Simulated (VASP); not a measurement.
# YSi2 (P6/mmm) in VASP: a series of runs, part 2 of 2

VASP 6.6.1.

### Step 3. Single point, PBEsol (17.11 Å³/atom)

Input file INCAR:

```
SYSTEM = YSi2
  PREC = Accurate
  ENCUT = 520
  EDIFF = 1E-6
  ISMEAR = 1
  SIGMA = 0.35
  LREAL = .FALSE.
  LASPH = .TRUE.
  NELM = 60
  ALGO = Normal
  ISIF = 2
  LWAVE = .FALSE.
  LCHARG = .FALSE.
  GGA = PS
  NBANDS = 16
```

Input file KPOINTS:

```
regular mesh
0
G
  12 12 12
  0 0 0
```

Input file POSCAR:

```
YSi2
1.0
    3.8338472735      0.0000000000      0.0000000000
   -1.9169236367      3.3202091331      0.0000000000
    0.0000000000      0.0000000000      4.0312904081
Y Si
1 2
Direct
    0.0000000000      0.0000000000      0.0000000000
    0.3333333333      0.6666666667      0.5000000000
    0.6666666667      0.3333333333      0.5000000000
```

Potentials or basis: VASP PAW PBE potentials, release 64 (Y_sv, Si).

On the command line:

```sh
$ cat potpaw_PBE.64/Y_sv/POTCAR potpaw_PBE.64/Si/POTCAR > POTCAR
$ mpirun -np 1 vasp_std > vasp.out
```

OUTCAR:

```text
SYSTEM = YSi2
   PREC = Accurate
   ENCUT = 520
   EDIFF = 1E-6
   ISMEAR = 1
   LREAL = .FALSE.
   LASPH = .TRUE.
   NELM = 60
   ISIF = 2
   GGA = PS

 ion  position               nearest neighbor table
   1  0.000  0.000  0.000-   2 2.99   3 2.99   2 2.99   3 2.99   2 2.99   2 2.99   3 2.99   3 2.99
                             3 2.99   3 2.99   2 2.99   2 2.99
   2  0.333  0.667  0.500-   3 2.21   3 2.21   3 2.21   1 2.99   1 2.99   1 2.99   1 2.99   1 2.99
                             1 2.99
   3  0.667  0.333  0.500-   2 2.21   2 2.21   2 2.21   1 2.99   1 2.99   1 2.99   1 2.99   1 2.99
                             1 2.99

  LATTYP: Found a hexagonal cell.
 ALAT       =     3.8338472735
 C/A-ratio  =     1.0515000000

  Lattice vectors:

 A1 = (   3.8338472735,   0.0000000000,   0.0000000000)
 A2 = (  -1.9169236367,   3.3202091331,   0.0000000000)
 A3 = (   0.0000000000,   0.0000000000,   4.0312904081)

Analysis of symmetry for initial positions (statically):
=====================================================================
 Subroutine PRICEL returns:
 Original cell was already a primitive cell.

 Routine SETGRP: Setting up the symmetry group for a
 hexagonal supercell.

 Subroutine GETGRP returns: Found 24 space group operations
 (whereof 24 operations were pure point group operations)
 out of a pool of 24 trial point group operations.

The static configuration has the point symmetry D_6h.

Analysis of symmetry for dynamics (positions and initial velocities):
=====================================================================
 Subroutine PRICEL returns:
 Original cell was already a primitive cell.

 Routine SETGRP: Setting up the symmetry group for a
 hexagonal supercell.

 Subroutine GETGRP returns: Found 24 space group operations
 (whereof 24 operations were pure point group operations)
 out of a pool of 24 trial point group operations.

The dynamic configuration has the point symmetry D_6h.

 Subroutine INISYM returns: Found 24 space group operations
 (whereof 24 operations are pure point group operations),
 and found     1 'primitive' translations

[... 113 lines left out ...]
   IALGO  =     38    algorithm
   IMIX   =      4    mixing-type and parameters
     AMIX     =   0.40;   BMIX     =  1.00
     AMIX_MAG =   1.60;   BMIX_MAG =  1.00
  volume/ion in A,a.u.               =      17.11       115.43
  Fermi-wavevector in a.u.,A,eV,Ry     =   1.175559  2.221485 18.802435  1.381940
  Thomas-Fermi vector in A             =   2.311938
   LORBIT       =      0    0 simple, 1 ext, 2 COOP (PROOUT), +10 PAW based schemes
   GGA     = PS    functional components
   LHFCALC =     F    Hartree Fock is set to
   AEXX    =    0.0000 exact exchange contribution
   IVDW    =     0    specifies the selected vdW correction
   LEPSILON=     F    determine dielectric tensor
   LRPA    =     F    only Hartree local field effects (RPA)
 non-spin polarized calculation
 Methfessel and Paxton  Order N= 1 SIGMA  =   0.35
  energy-cutoff  :      520.00
  volume of cell :       51.32
 maximum number of plane-waves:      1413
 NGX is ok and might be reduce to    30
   NGX = 15   NGY = 15   NGZ = 15

 number of electron      19.0000001 magnetization

 Free energy of the ion-electron system (eV)
  ---------------------------------------------------
  ext. energy  EPLUGINS =         0.00000000
  ---------------------------------------------------
  free energy    TOTEN  =       -19.89221568 eV

  energy without entropy =      -19.88537672  energy(sigma->0) =      -19.88993602

 E-fermi :   8.0852     XC(G=0): -11.1069

 val. band max:        8.0830983585   @ k =   0.0000   0.0000   0.0000
 cond. band min:       8.0883482430   @ k =   0.3333   0.1667   0.1667
 fundamental gap:      0.0052498845
 Fermi energy:         8.0852488946

 k-point     1 :       0.0000    0.0000    0.0000
  band No.  band energies     occupation
      1     -34.2446      2.00000
      2     -14.3893      2.00000
      3     -14.2381      2.00000
      4     -14.2381      2.00000
      5      -4.9348      2.00000
      6       4.5827      2.00000
[... 433 lines left out ...]
      3     -14.3598      2.00000
      4     -14.2900      2.00000
      5      -3.3939      2.00000
      6       0.5571      2.00000
[... 8 lines left out ...]
     15      13.4550     -0.00000
     16      14.1675     -0.00000

 [... further k-points ...]
[... 5 lines left out ...]
  --------------------------------------------------------------------------------------
  -------------------------------------------------------------------------------------
  Total        5.3794960      5.3794960      0.6292737      0.0000000      0.0000000      0.0000000
  in kB      167.9607622    167.9607622     19.6474325      0.0000000      0.0000000      0.0000000
  external PRESSURE =     118.5229857 kB  Pullay stress =       0.0000000 kB

 VOLUME and BASIS-vectors are now :
 -----------------------------------------------------------------------------
  energy-cutoff  :      520.00
  volume of cell :       51.32
      direct lattice vectors                 reciprocal lattice vectors
     3.833847273  0.000000000  0.000000000     0.260834595  0.150592924  0.000000000
    -1.916923637  3.320209133  0.000000000     0.000000000  0.301185847  0.000000000
     0.000000000  0.000000000  4.031290408     0.000000000  0.000000000  0.248059529

 POSITION                                       TOTAL-FORCE (eV/Angst)
 -----------------------------------------------------------------------------------
      0.00000      0.00000      0.00000        -0.000000      0.000000     -0.000000
     -0.00000      2.21347      2.01565        -0.000000      0.000000      0.000000
      1.91692      1.10674      2.01565         0.000000     -0.000000     -0.000000
 -----------------------------------------------------------------------------------
    total drift:                                0.000000     -0.000000      0.000000

  FREE ENERGIE OF THE ION-ELECTRON SYSTEM (eV)
  ---------------------------------------------------
  free  energy   TOTEN  =       -19.8922156768 eV

  energy  without entropy=      -19.8853767157  energy(sigma->0) =      -19.88993602
```

OSZICAR:

```text
N       E                     dE             d eps       ncg     rms          rms(c)
DAV:   1     0.471472407474E+02    0.47147E+02   -0.89174E+03  4264   0.108E+03
DAV:   2    -0.186192717508E+02   -0.65767E+02   -0.63726E+02  5704   0.206E+02
DAV:   3    -0.208539612079E+02   -0.22347E+01   -0.22203E+01  6392   0.286E+01
DAV:   4    -0.209038003114E+02   -0.49839E-01   -0.49766E-01  5488   0.418E+00
DAV:   5    -0.209051024722E+02   -0.13022E-02   -0.13021E-02  6408   0.519E-01    0.293E+01
DAV:   6    -0.199877567814E+02    0.91735E+00   -0.19433E+00  5272   0.682E+00    0.204E+01
DAV:   7    -0.199285707216E+02    0.59186E-01   -0.10615E+00  6256   0.516E+00    0.473E+00
DAV:   8    -0.198966681343E+02    0.31903E-01   -0.38153E-01  5008   0.317E+00    0.475E-01
DAV:   9    -0.198928739893E+02    0.37941E-02   -0.42119E-02  4880   0.106E+00    0.277E-01
DAV:  10    -0.198922013669E+02    0.67262E-03   -0.29624E-03  5344   0.329E-01    0.230E-01
DAV:  11    -0.198922255589E+02   -0.24192E-04   -0.21206E-04  5296   0.106E-01    0.981E-02
DAV:  12    -0.198922149338E+02    0.10625E-04   -0.35986E-05  5552   0.376E-02    0.220E-02
DAV:  13    -0.198922156768E+02   -0.74302E-06   -0.32123E-06  5008   0.124E-02
   1 F= -.19892216E+02 E0= -.19889936E+02  d E =-.683896E-02
```

stdout:

```text
POSCAR found type information on POSCAR Y Si
 POSCAR found :  2 types and       3 ions
 scaLAPACK will be used
 -----------------------------------------------------------------------------
|                                                                             |
|                                                                             |
|     You enforced a specific xc type in the INCAR file but a different       |
|     I HOPE YOU KNOW WHAT YOU ARE DOING!                                     |
|                                                                             |
 -----------------------------------------------------------------------------

 LDA part: xc-table for (Slater+PW92), standard interpolation
 POSCAR, INCAR and KPOINTS ok, starting setup
 FFT: planning ... GRIDC
 FFT: planning ... GRID_SOFT
 FFT: planning ... GRID
 WAVECAR not read
 entering main loop
```

Run time: 3.2 min. Hardware: 1 thread of Intel Xeon 8259CL, shared host; peak memory 0.27 GiB.

Results:

```yaml
Free_energy: -19.8922 eV
Pressure: 11.9 GPa
Band_gap_on_the_k_mesh: zero (an odd number of electrons rules out a gap without spin polarisation)
```

Caveat: the stress differs along the axes, from 2 to 17 GPa; so wide a smearing shifts energies and pressures; the PAW data sets were made with another functional, which shifts forces and pressure a little.
